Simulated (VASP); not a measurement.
## Ba2N: free energy less that at the narrowest width against fermi-Dirac width σ, fitted and tested on a withheld row

System: Ba2N, 2 Ba and 1 N in the cell, space group R-3m. From the study “Ba2N: accuracy against cost in the precision settings and smearing”.

Method: convergence of LDA results with the smearing; plane waves and PAW (VASP 6.6.1). The fastest converged run is PREC = Low, at 5 s against 11 s; on a shared host such times are rough. LASPH acts on gradient terms inside the spheres, which LDA lacks, so this test can't show its weight.

One cell and one 7×7×7 mesh.

Results; the value marked ? is withheld:

| Fermi-Dirac width σ (eV) | free energy less that at the narrowest width (meV/atom) |
| --- | --- |
| 0.01 | 0.0 |
| 0.05 | -3.0 |
| 0.1 | -10.9 |
| 0.2 | ? |
| 0.5 | -245.6 |

What free energy less that at the narrowest width should the row at fermi-Dirac width σ = 0.2 eV hold? Fit a suitable law to the other rows.

**Law.** In a metal whose density of states N is smooth at the Fermi level, smearing lowers the free energy by π² N σ²/6; the slope and curvature of N add a term in σ⁴, so the fit is a parabola in s = σ². In symbols, F = c0 + c1 s + c2 s², with free energy less that at the narrowest width in meV/atom.

**Fit.** Least squares on 4 rows gives c0 = -0.051496, c1 = -1094.71 and c2 = 450.083.

| Fermi-Dirac width σ (eV) | s | computed | fit | computed − fit |
| --- | --- | --- | --- | --- |
| 0.01 | 1.000e-4 | 0.0 | -0.16 | 0.16 |
| 0.05 | 0.0025 | -3.0 | -2.79 | -0.21 |
| 0.1 | 0.01 | -10.9 | -10.95 | 0.05 |
| 0.5 | 0.25 | -245.6 | -245.60 | 0.00 |

The linear term gives N = 0.67 states per eV and atom, an average over the width; on a finite mesh the narrowest widths see single levels, not a smooth N.

**Prediction.** At fermi-Dirac width σ = 0.2 eV, s = 0.04, so the law predicts -43.12 meV/atom. The computed value is -39.1 meV/atom, 4.02 above the prediction. The row lies between fitted rows, so this is an interpolation.

So the prediction fails: the law follows the fitted rows but not this one.

Wall times in the study that this comes from, which may hold more runs than are used here (VASP, SCF, LDA, Ba2N, 3 atoms, k-mesh 7×7×7, cutoff 520 eV): 19 runs, 5 to 16 s each, on 4 MPI ranks of Intel Xeon 6975P-C (Granite Rapids), shared host.

[Hosts, paths, dates, database ids (printed as entryN), source tags and the programs' standing remarks are cut or masked in the printed files.]

[A measured line is paired with the nearest computed mode of its activity, which favours agreement.]

[In band tables of VASP the shares of atoms and orbitals are scaled to a sum of 1 inside the atoms' spheres.]
